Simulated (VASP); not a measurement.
# LaTe (Fm-3m) in VASP: a series of runs, part 2 of 2

VASP 6.6.1.

## Step 3: Electric field gradients, PBE, non-collinear spin, zero start, spin-orbit coupling

INCAR reads:

```
  PREC = Accurate
  ENCUT = 520
  EDIFF = 1E-8
  ISMEAR = -1
  SIGMA = 0.05
  LREAL = F
  LASPH = T
  NELM = 150
  ALGO = Normal
  ISIF = 2
  LWAVE = F
  LCHARG = F
  MAGMOM = 0 0 0 0 0 0
  LORBIT = 11
  LSORBIT = T
  GGA_COMPAT = F
  LORBMOM = T
  LMAXMIX = 6
  GGA = PE
  LEFG = T
  NBANDS = 29
```

KPOINTS reads:

```
Automatic mesh
0
Gamma
  9 9 9
```

POSCAR reads:

```
LaTe
1.0
    0.0000000000      3.2471306636      3.2471306636
    3.2471306636      0.0000000000      3.2471306636
    3.2471306636      3.2471306636      0.0000000000
La Te
1 1
Direct
    0.0000000000      0.0000000000      0.0000000000
    0.5000000000      0.5000000000      0.5000000000
```

Potentials or basis: VASP PAW PBE potentials, release 64 (La, Te).

On the command line:

```sh
cat potpaw_PBE.64/La/POTCAR potpaw_PBE.64/Te/POTCAR > POTCAR
mpirun -np 1 vasp_ncl > vasp.out
```

OUTCAR:

```text
PREC = Accurate
   ENCUT = 520
   EDIFF = 1E-8
   ISMEAR = -1
   LREAL = F
   LASPH = T
   NELM = 150
   ISIF = 2
   LORBIT = 11
   LSORBIT = T
   GGA = PE

 ion  position               nearest neighbor table
   1  0.000  0.000  0.000-   2 3.25   2 3.25   2 3.25   2 3.25   2 3.25   2 3.25
   2  0.500  0.500  0.500-   1 3.25   1 3.25   1 3.25   1 3.25   1 3.25   1 3.25

  LATTYP: Found a face centered cubic cell.
 ALAT       =     6.4942613272

  Lattice vectors:

 A1 = (   0.0000000000,   3.2471306636,   3.2471306636)
 A2 = (   3.2471306636,   0.0000000000,   3.2471306636)
 A3 = (   3.2471306636,   3.2471306636,   0.0000000000)

Analysis of symmetry for initial positions (statically):
=====================================================================
 Subroutine PRICEL returns:
 Original cell was already a primitive cell.

 Routine SETGRP: Setting up the symmetry group for a
 face centered cubic supercell.

 Subroutine GETGRP returns: Found 48 space group operations
 (whereof 48 operations were pure point group operations)
 out of a pool of 48 trial point group operations.

The static configuration has the point symmetry O_h .

Analysis of symmetry for dynamics (positions and initial velocities):
=====================================================================
 Subroutine PRICEL returns:
 Original cell was already a primitive cell.

 Routine SETGRP: Setting up the symmetry group for a
 face centered cubic supercell.

 Subroutine GETGRP returns: Found 48 space group operations
 (whereof 48 operations were pure point group operations)
 out of a pool of 48 trial point group operations.

The dynamic configuration has the point symmetry O_h .

Analysis of structural, dynamic, and magnetic symmetry:
=====================================================================
 Subroutine PRICEL returns:
 Original cell was already a primitive cell.

 Routine SETGRP: Setting up the symmetry group for a
 face centered cubic supercell.

 Subroutine GETGRP returns: Found 48 space group operations
 (whereof 48 operations were pure point group operations)
 out of a pool of 48 trial point group operations.

The overall configuration has the point symmetry O_h .

 Subroutine INISYM returns: Found 48 space group operations
 (whereof 48 operations are pure point group operations),
 and found     1 'primitive' translations

----------------------------------------------------------------------------------------

                                     Primitive cell

  volume of cell :      68.4746

  direct lattice vectors                    reciprocal lattice vectors
     0.000000000  3.247130664  3.247130664    -0.153982100  0.153982100  0.153982100
     3.247130664  0.000000000  3.247130664     0.153982100 -0.153982100  0.153982100
     3.247130664  3.247130664  0.000000000     0.153982100  0.153982100 -0.153982100

  length of vectors
     4.592136223  4.592136223  4.592136223     0.266704821  0.266704821  0.266704821

  position of ions in fractional coordinates (direct lattice)
[... 945 lines left out ...]
---------------------------------------------------------------------
   1      -0.000     0.000    -0.000     0.000     0.000     0.000
   2      -0.000    -0.000     0.000    -0.000    -0.000    -0.000
---------------------------------------------------------------------

 Electric field gradients after diagonalization (V/A^2)
 (convention: |V_zz| > |V_xx| > |V_yy|)
----------------------------------------------------------------------
 ion       V_xx      V_yy      V_zz     asymmetry (V_yy - V_xx)/ V_zz
----------------------------------------------------------------------
   1      -0.000    -0.000     0.000       0.000
   2       0.000     0.000    -0.000       0.000
----------------------------------------------------------------------

           NMR quadrupolar parameters

 Cq : quadrupolar parameter    Cq=e*Q*V_zz/h
 eta: asymmetry parameters     (V_yy - V_xx)/ V_zz
 Q  : nuclear electric quadrupole moment in mb (millibarn)
----------------------------------------------------------------------
 ion       Cq(MHz)       eta       Q (mb)
----------------------------------------------------------------------
   1       0.000       0.000       1.000
   2      -0.000       0.000       1.000
----------------------------------------------------------------------

 orbital moment (x)

 # of ion     p       d       f       tot
 ------------------------------------------------
  1         0.000  -0.000   0.000  -0.000
  2         0.000  -0.000   0.000  -0.000
 ------------------------------------------------
            0.000  -0.000   0.000  -0.000

 orbital moment (y)

 # of ion     p       d       f       tot
 ------------------------------------------------
  1         0.000   0.000  -0.000   0.000
  2         0.000  -0.000   0.000  -0.000
 ------------------------------------------------
            0.000   0.000  -0.000   0.000

 orbital moment (z)

 # of ion     p       d       f       tot
 ------------------------------------------------
  1         0.000   0.000   0.000   0.000
  2         0.000   0.000   0.000   0.000
 ------------------------------------------------
            0.000   0.000   0.000   0.000

 Spin-Orbit-Coupling matrix elements

 Ion:    1  E_soc:     -0.5909799
 l=   1
     0.0000000    -0.0961762    -0.0961762
    -0.0961762     0.0000000    -0.0961762
    -0.0961762    -0.0961762     0.0000000
 l=   2
     0.0000000    -0.0003134     0.0000000    -0.0003134    -0.0015173
    -0.0003134     0.0000000    -0.0011380    -0.0003134    -0.0003793
     0.0000000    -0.0011380     0.0000000    -0.0011380     0.0000000
    -0.0003134    -0.0003134    -0.0011380     0.0000000    -0.0003793
    -0.0015173    -0.0003793     0.0000000    -0.0003793     0.0000000
 l=   3
     0.0000000    -0.0000264     0.0000000     0.0000000     0.0000000    -0.0000443    -0.0004094
    -0.0000264     0.0000000    -0.0000440     0.0000000    -0.0000440    -0.0000705    -0.0000264
     0.0000000    -0.0000440     0.0000000    -0.0002786    -0.0000098    -0.0000963     0.0000000
     0.0000000     0.0000000    -0.0002786     0.0000000    -0.0002786     0.0000000     0.0000000
     0.0000000    -0.0000440    -0.0000098    -0.0002786     0.0000000    -0.0000963     0.0000000
    -0.0000443    -0.0000705    -0.0000963     0.0000000    -0.0000963     0.0000000    -0.0000443
    -0.0004094    -0.0000264     0.0000000     0.0000000     0.0000000    -0.0000443     0.0000000

 Ion:    2  E_soc:     -0.1872741
 l=   1
     0.0000000    -0.0311642    -0.0311642
    -0.0311642     0.0000000    -0.0311642
    -0.0311642    -0.0311642     0.0000000
 l=   2
     0.0000000    -0.0000399     0.0000000    -0.0000399    -0.0000082
    -0.0000399     0.0000000    -0.0000061    -0.0000399    -0.0000020
     0.0000000    -0.0000061     0.0000000    -0.0000061     0.0000000
    -0.0000399    -0.0000399    -0.0000061     0.0000000    -0.0000020
    -0.0000082    -0.0000020     0.0000000    -0.0000020     0.0000000
 l=   3
     0.0000000     0.0000000     0.0000000     0.0000000     0.0000000     0.0000000     0.0000000
     0.0000000     0.0000000     0.0000000     0.0000000     0.0000000     0.0000000     0.0000000
     0.0000000     0.0000000     0.0000000     0.0000000     0.0000000     0.0000000     0.0000000
     0.0000000     0.0000000     0.0000000     0.0000000     0.0000000     0.0000000     0.0000000
     0.0000000     0.0000000     0.0000000     0.0000000     0.0000000     0.0000000     0.0000000
     0.0000000     0.0000000     0.0000000     0.0000000     0.0000000     0.0000000     0.0000000
     0.0000000     0.0000000     0.0000000     0.0000000     0.0000000     0.0000000     0.0000000

 total charge

# of ion       s       p       d       f       tot
--------------------------------------------------
    1        2.002   5.637   0.707   0.165   8.511
    2        1.340   2.114   0.034   0.000   3.487
--------------------------------------------------
tot          3.343   7.750   0.741   0.165  11.999

 magnetization (x)

# of ion       s       p       d       f       tot
--------------------------------------------------
    1        0.000   0.000   0.000   0.000   0.000
    2        0.000  -0.000  -0.000   0.000  -0.000
--------------------------------------------------
tot          0.000  -0.000   0.000   0.000   0.000

 magnetization (y)

# of ion       s       p       d       f       tot
--------------------------------------------------
    1        0.000  -0.000   0.000  -0.000   0.000
    2        0.000   0.000  -0.000   0.000  -0.000
--------------------------------------------------
tot          0.000  -0.000   0.000  -0.000   0.000

 magnetization (z)

# of ion       s       p       d       f       tot
--------------------------------------------------
    1       -0.000  -0.000   0.000  -0.000  -0.000
    2        0.000  -0.000  -0.000   0.000  -0.000
--------------------------------------------------
tot         -0.000  -0.000   0.000  -0.000  -0.000
```

Wall time 4.1 min (1 thread of Intel Xeon Platinum 8488C (Sapphire Rapids), shared host); peak memory 0.44 GiB.

Results:

| Quantity | Value |
| --- | --- |
| Free energy | -11.6105 eV |
| Pressure | -0.3 GPa |
| Net moment | 0.00 μB per cell |
| Valence electrons inside the program's atomic spheres | La 8.51; Te 3.49 |

Moments on the atoms (μB; x, y, z):
```
La  0.00 0.00 0.00
Te  0.00 0.00 0.00
```

Electric field gradients, principal values (V/Å²):
```tsv
atom	Vxx	Vyy	Vzz
1 La	0.000	0.000	0.000
2 Te	0.000	0.000	0.000
```
